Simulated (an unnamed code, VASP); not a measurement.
**Mg2Te3O8 (C2/c) in two plane-wave programs**

One calculation is typed for both programs; each brings its own data sets. How far apart do they land? The structure shown is the end of the unnamed-code relaxation below.

Main program and level: unnamed code; plane waves, with VASP 6.6.1 beside it; PBE.

## 1. Starting point

The structure is monoclinic, space group C2/c (No. 15). The conventional cell has a = 12.841 Å, b = 5.330 Å, c = 11.781 Å, α = 90.00°, β = 98.63°, γ = 90.00°. Nearest to Mg lie 6 O at 2.06 to 2.29 Å. Nearest to Te lie 4 O at 1.89 to 2.14 Å. Nearest to Te lie 3 O at 1.90 to 1.98 Å. O has 1 Te at 1.95 Å and 2 Mg at 2.21 to 2.29 Å nearest. Nearest to O lie 2 Te at 1.98 to 2.14 Å and 1 Mg at 2.16 Å. Nearest to O lie 1 Te at 1.89 Å and 1 Mg at 2.06 Å. Farther neighbours and most contacts between anions are not listed.

## 2. The unnamed code: relaxation, PBE

The unnamed code runs on its default PAW (the set named soft_2) files.

This run makes the geometry at which the two programs are then compared.

File input.yaml:

```yaml
crystal:
  lattice:
    - [6.2991219, -2.6095744, 0.0]
    - [6.2991219, 2.6095744, 0.0]
    - [-1.6982204, 0.0, 11.4586834]
  atoms:
    - { symbol: Mg, position: [0.42440933, 0.03983922, 0.35250792] }
    - { symbol: Mg, position: [0.96016078, 0.57559067, 0.14749208] }
    - { symbol: Mg, position: [0.57559067, 0.96016078, 0.64749208] }
    - { symbol: Mg, position: [0.03983922, 0.42440933, 0.85250792] }
    - { symbol: Te, position: [0.83857884, 0.16142116, 0.25] }
    - { symbol: Te, position: [0.16142116, 0.83857884, 0.75] }
    - { symbol: Te, position: [0.0536654, 0.67443506, 0.44383736] }
    - { symbol: Te, position: [0.32556494, 0.9463346, 0.05616264] }
    - { symbol: Te, position: [0.9463346, 0.32556494, 0.55616264] }
    - { symbol: Te, position: [0.67443506, 0.0536654, 0.94383736] }
    - { symbol: O, position: [0.74634719, 0.72731446, 0.47327599] }
    - { symbol: O, position: [0.27268554, 0.25365281, 0.02672401] }
    - { symbol: O, position: [0.25365281, 0.27268554, 0.52672401] }
    - { symbol: O, position: [0.72731446, 0.74634719, 0.97327599] }
    - { symbol: O, position: [0.75305086, 0.01819585, 0.36388971] }
    - { symbol: O, position: [0.98180415, 0.24694914, 0.13611029] }
    - { symbol: O, position: [0.24694914, 0.98180415, 0.63611029] }
    - { symbol: O, position: [0.01819585, 0.75305086, 0.86388971] }
    - { symbol: O, position: [0.98453922, 0.85481608, 0.14691779] }
    - { symbol: O, position: [0.14518392, 0.01546078, 0.35308221] }
    - { symbol: O, position: [0.01546078, 0.14518392, 0.85308221] }
    - { symbol: O, position: [0.85481608, 0.98453922, 0.64691779] }
    - { symbol: O, position: [0.15605008, 0.44479393, 0.30751712] }
    - { symbol: O, position: [0.55520607, 0.84394992, 0.19248288] }
    - { symbol: O, position: [0.84394992, 0.55520607, 0.69248288] }
    - { symbol: O, position: [0.44479393, 0.15605008, 0.80751712] }
basis:
  ecutwfc: 420
  xc_grid: 2
hamiltonian:
  xc: pbe
kpoints:
  mp_grid: { grid: [6, 6, 3] }
scf:
  occupations: { method: fermi_dirac, width: 0.01 }
  max_iter: 150
output:
  forces: true
  stress: true
relax:
  f_tol: 0.01
  max_steps: 60
  cell: {}
checkpoint:
  write: "../pbe.run"
  compress: false
  write_wavefunctions: false
  write_every: 100000
```

Started as:

```sh
> dft run input.yaml --threads 4 --pin off --max-ram 5652MiB --backend cpu --events-out ev --progress --plain --runs-dir out
```

Numbers of over 12 decimals in the logs are rounded to 6 here.

Log:

```text
Engine: dft, x86_64-unknown-linux-gnu
Pseudopotentials: kind: paw
Pseudopotential: Mg, paw, valence charge 10, recommended cutoff 420 eV (normal), Mg.paw
Pseudopotential: Te, paw, valence charge 16, recommended cutoff 420 eV (normal), Te.paw
Pseudopotential: O, paw, valence charge 6, recommended cutoff 420 eV (normal), O.paw
Functional definition: PBE
  parameter kappa = 0.804
  parameter beta = 0.066725
  exchange = pbe_x(kappa = kappa, mu = beta*pi^2/3)
  correlation = pbe_c(beta = beta)
Crystal: 26 atoms, lattice volume = 376.716 Å³
Basis set: ecut = 420 eV, 7379 PW (Γ), exchange–correlation on 96×96×160 points (8 copies of the dense FFT grid, shifted against one another)
Bands: 142, of which v1, the nominal top of the filled ones, is band 116 counted from 1 (115 counted from 0)
Symmetry: 4 space group operations
Space group: C2/c (ITA 15), of the structure as read, at distance tolerance 7.2e-5 Å
k-points: 34 of 108
Non-local potential: Mg, projectors of the file, l = 0: 3, l = 1: 2, l = 2: 1
Non-local potential: Te, projectors of the file, l = 0: 2, l = 1: 2, l = 2: 2, l = 3: 2
Non-local potential: O, projectors of the file, l = 0: 2, l = 1: 2, l = 2: 1
PAW form: soft (Blöchl's): semilocal exchange-correlation on the pseudo side does not see the compensation charge
PAW one-centre angular grid: Mg, 110 points (default); XC on 64 Gauss nodes
PAW one-centre angular grid: Te, 590 points (default); XC on 64 Gauss nodes
PAW one-centre angular grid: O, 110 points (default); XC on 64 Gauss nodes
Initial density: superposition of atomic densities (neutral atoms: chi_scale 0, normalization atom), corrected by the library's trained network
Initial wavefunctions: pseudopotential atomic-orbital guess
Functional: x = pbe(κ = 0.804, μ = 0.219515), c = pbe(β = 0.066725)
SCF iter   1: F=—  HF=-58655.583574 eV  |F-HF|=—  |Δ(HF+E_count)|=         —  Δρ=3.48e-3  dr2=4.58e-2  ethr=1.77e-3  ⟨swp⟩=6.0  Hψ=19421  notcnv=0  defer=224
preconditioner: auto → Resta (q_TF=auto, 2.517 Å⁻¹)  ε∞=3.8  [insulator: Δε(μ)=3.571 eV  Ē_g=13.431 eV  σ=0.010 eV  W_gap=1.00  n_scr=98 (ndim 8)  ℏωp=22.6 eV  f_vac=0.123  D(μ)=0.00/eV (n_scr^D=0)  ε∞_Penn≈3.8]
SCF iter   2: F=—  HF=-58655.576566 eV  |F-HF|=—  |Δ(HF+E_count)|=   7.01e-3  Δρ=1.84e-3  dr2=1.05e-2  ethr=1.98e-5  ⟨swp⟩=2.7  Hψ=9435  notcnv=0  defer=659
SCF iter   3: F=—  HF=-58655.576721 eV  |F-HF|=—  |Δ(HF+E_count)|=   1.56e-4  Δρ=8.74e-4  dr2=3.12e-3  ethr=4.52e-6  ⟨swp⟩=2.4  Hψ=6158  notcnv=0  defer=659
SCF iter   4: F=—  HF=-58655.576587 eV  |F-HF|=—  |Δ(HF+E_count)|=   1.35e-4  Δρ=2.07e-4  dr2=1.86e-4  ethr=1.34e-6  ⟨swp⟩=2.0  Hψ=6232  notcnv=0  defer=659
SCF iter   5: F=—  HF=-58655.576639 eV  |F-HF|=—  |Δ(HF+E_count)|=   5.26e-5  Δρ=8.90e-5  dr2=3.28e-5  ethr=8.00e-8  ⟨swp⟩=2.9  Hψ=7909  notcnv=0  defer=659
SCF iter   6: F=—  HF=-58655.576602 eV  |F-HF|=—  |Δ(HF+E_count)|=   3.74e-5  Δρ=4.97e-5  dr2=9.90e-6  ethr=1.42e-8  ⟨swp⟩=2.0  Hψ=6430  notcnv=0  defer=659
SCF iter   7: F=—  HF=-58655.576604 eV  |F-HF|=—  |Δ(HF+E_count)|=   1.94e-6  Δρ=2.38e-5  dr2=2.12e-6  ethr=4.27e-9  ⟨swp⟩=2.0  Hψ=6340  notcnv=0  defer=659
SCF iter   8: F=—  HF=-58655.576605 eV  |F-HF|=—  |Δ(HF+E_count)|=   9.60e-7  Δρ=6.98e-6  dr2=2.06e-7  ethr=9.13e-10  ⟨swp⟩=2.0  Hψ=6255  notcnv=0  defer=659
SCF iter   9: F=-58655.576605 eV  HF=-58655.576605 eV  |F-HF|=2.32e-8  |Δ(HF+E_count)|=   2.48e-7  Δρ=4.46e-6  dr2=6.54e-8  ethr=4.31e-11  ⟨swp⟩=4.9  Hψ=15355  notcnv=0
SCF 1 converged in 9 iterations: F = -58655.576605 eV  dr2 = 6.54e-8
  greatest PAW one-centre occupation: 1.000 electrons in one spin orbital (limit 2), on the Mg atom at site 3 (counted from 0), in its partial waves of l = 0
relax step   1: F+E_penalty+E_count = -58655.57660495 eV  Δ(F+E_penalty+E_count) = +0.000e0 eV  max|allowed force component| = 6.454e-1 eV/Å  Δτ_max = 0.0000 Å  P = +5.464 GPa  Ω = 376.716 Å³  (9 SCF iters, dr2 threshold 1.00e-7 eV, accepted)
[...]
relax step  10: F+E_penalty+E_count = -58655.88086247 eV  Δ(F+E_penalty+E_count) = -1.311e-3 eV  max|allowed force component| = 1.058e-2 eV/Å  Δτ_max = 0.0031 Å  P = +0.000 GPa  Ω = 398.565 Å³  energy of the carried Pulay correction = -8.781e-3 eV  (6 SCF iters, dr2 threshold 3.39e-8 eV, accepted)
[...]
relax step  11: F+E_penalty+E_count = -58655.88092497 eV  Δ(F+E_penalty+E_count) = -6.251e-5 eV  max|allowed force component| = 3.417e-3 eV/Å  Δτ_max = 0.0008 Å  P = -0.001 GPa  Ω = 398.553 Å³  energy of the carried Pulay correction = -8.742e-3 eV  (6 SCF iters, dr2 threshold 7.00e-9 eV, accepted)
[...]
relax step  12: F+E_penalty+E_count = -58655.88968667 eV  Δ(F+E_penalty+E_count) = -8.762e-3 eV  max|allowed force component| = 3.424e-3 eV/Å  Δτ_max = 0.0000 Å  P = +0.015 GPa  Ω = 398.553 Å³  stress off target by 1.76e-2 GPa  SCF on the basis re-selected at this cell (its energy is not comparable with the rows above)  (6 SCF iters)
basis re-selected at this cell: Δ(F+E_penalty+E_count) = -8.762e-3 eV, ΔP = +0.016 GPa vs the last step (what re-selecting the basis moved, of the pressure what is left beyond the Pulay correction that the steps carried, after the strain that the cell walked since its last selection, with what the two solves' SCF thresholds leave and, on support functions, any second-order correction that the steps lacked; it is no m [...]
SCF converged after 6 iterations
Free energy (F): -58655.889687 eV
Harris-Foulkes:  -58655.889687 eV  (|F-HF|=2.55e-10)
Internal energy: -58655.889687 eV  (E = F + TS)
E sigma→0 (E₀):  -58655.889687 eV
Fermi energy:    7.808082 eV
--- Per-component energies (eV) ---
  E_band       = -3267.630023
  E_kinetic    = 4203.942324
  E_local      = -22565.403104  (includes V_loc(G=0)·N_el)
  E_nonlocal   = -713.385802
  E_hartree    = 10530.927348
  E_xc         = -2045.988899
  E_vxc        = -2285.605793  (∫ρ·V_xc dr)
  E_paw        = -31677.656219  (= ΣΔE_a)
  E_vpaw       = -2969.070982  (= ΣTr[D̂ρ^β])
  E_aug_tail   = 0.038041  (compensation charges beyond the density's cutoff)
  E_ewald      = -16388.363376
  E_smearing   = -0.000000  (= −TS)
  E_closure    = -0.000000  (closes the sum)
  Σ components = -58655.889687   (vs F -58655.889687, Δ=0.00e0)
--- Forces (eV/Å), atoms counted from 1 ---
  atom   1  Mg    -0.00025853     0.00001999    -0.00074090
  atom   2  Mg     0.00025853     0.00001999     0.00074090
  atom   3  Mg     0.00025853    -0.00001999     0.00074090
  atom   4  Mg    -0.00025853    -0.00001999    -0.00074090
  atom   5  Te     0.00000000    -0.00342413     0.00000000
  atom   6  Te     0.00000000     0.00342413    -0.00000000
  atom   7  Te    -0.00075013     0.00124293     0.00103707
  atom   8  Te     0.00075013     0.00124293    -0.00103707
  atom   9  Te     0.00075013    -0.00124293    -0.00103707
  atom  10  Te    -0.00075013    -0.00124293     0.00103707
  atom  11  O     -0.00002459    -0.00115184    -0.00053982
  atom  12  O      0.00002459    -0.00115184     0.00053982
  atom  13  O      0.00002459     0.00115184     0.00053982
  atom  14  O     -0.00002459     0.00115184    -0.00053982
  atom  15  O     -0.00081226    -0.00060007     0.00052403
  atom  16  O      0.00081226    -0.00060007    -0.00052403
  atom  17  O      0.00081226     0.00060007    -0.00052403
  atom  18  O     -0.00081226     0.00060007     0.00052403
  atom  19  O      0.00142991     0.00212602    -0.00030223
  atom  20  O     -0.00142991     0.00212602     0.00030223
  atom  21  O     -0.00142991    -0.00212602     0.00030223
  atom  22  O      0.00142991    -0.00212602    -0.00030223
  atom  23  O     -0.00042374    -0.00062009    -0.00084051
  atom  24  O      0.00042374    -0.00062009     0.00084051
  atom  25  O      0.00042374     0.00062009     0.00084051
  atom  26  O     -0.00042374     0.00062009    -0.00084051
  max |Σ_I F_I| component: 4.34e-19 eV/Å
--- Stress (GPa, compression-positive) ---
        0.017572       0.000000       0.000085
        0.000000       0.016189      -0.000000
        0.000086      -0.000000       0.012380
  P = ⅓ Tr σ = 0.0154 GPa (0.154 kbar)
--- Relaxed structure (10 steps of the walk, 10 accepted, 2 SCFs on fresh bases) ---
  F+E_penalty+E_count = -58655.88968667 eV   max|allowed force component| = 3.424e-3 eV/Å   (the final SCF, on the basis selected at the relaxed cell)
  cell:  # Å, volume = 398.5525 Å³
    - [6.420423, -2.664807, -0.00991412]
    - [6.420423, 2.664807, -0.00991412]
    - [-1.748957, 0.0, 11.650026]
  atoms:
    - { symbol: Mg, position: [0.420787, 0.043972, 0.352087] }
    - { symbol: Mg, position: [0.956028, 0.579213, 0.147913] }
    - { symbol: Mg, position: [0.579213, 0.956028, 0.647913] }
    - { symbol: Mg, position: [0.043972, 0.420787, 0.852087] }
    - { symbol: Te, position: [0.846825, 0.153175, 0.25] }
    - { symbol: Te, position: [0.153175, 0.846825, 0.75] }
    - { symbol: Te, position: [0.045087, 0.678544, 0.442847] }
    - { symbol: Te, position: [0.321456, 0.954913, 0.057153] }
    - { symbol: Te, position: [0.954913, 0.321456, 0.557153] }
    - { symbol: Te, position: [0.678544, 0.045087, 0.942847] }
    - { symbol: O, position: [0.742025, 0.729802, 0.472712] }
    - { symbol: O, position: [0.270198, 0.257975, 0.027288] }
    - { symbol: O, position: [0.257975, 0.270198, 0.527288] }
    - { symbol: O, position: [0.729802, 0.742025, 0.972712] }
    - { symbol: O, position: [0.750145, 0.019944, 0.363481] }
    - { symbol: O, position: [0.980056, 0.249855, 0.136519] }
    - { symbol: O, position: [0.249855, 0.980056, 0.636519] }
    - { symbol: O, position: [0.019944, 0.750145, 0.863481] }
    - { symbol: O, position: [0.987825, 0.851464, 0.146247] }
    - { symbol: O, position: [0.148536, 0.012175, 0.353753] }
    - { symbol: O, position: [0.012175, 0.148536, 0.853753] }
    - { symbol: O, position: [0.851464, 0.987825, 0.646247] }
    - { symbol: O, position: [0.152228, 0.446844, 0.307574] }
    - { symbol: O, position: [0.553156, 0.847772, 0.192426] }
    - { symbol: O, position: [0.847772, 0.553156, 0.692426] }
    - { symbol: O, position: [0.446844, 0.152228, 0.807574] }
```

The job ended after 5.2 min (4 threads of Intel Xeon Platinum 8488C (Sapphire Rapids), shared host; peak memory 2.3 GiB).

(Continued in part 2 of 2.)

[Lines on the potential files, build, host, timing and source positions are cut from VASP's logs without a mark.]

[Logs are printed without paths, hosts, clocks, repeated set-up lines and the standing remarks that a program may print on its own settings, such as how far it seeks lower states.]

[Hosts, paths, dates, database ids (printed as entryN), source tags and the programs' standing remarks are cut or masked in the printed files.]

[VASP runs that did not converge can be left out without a line of their own.]
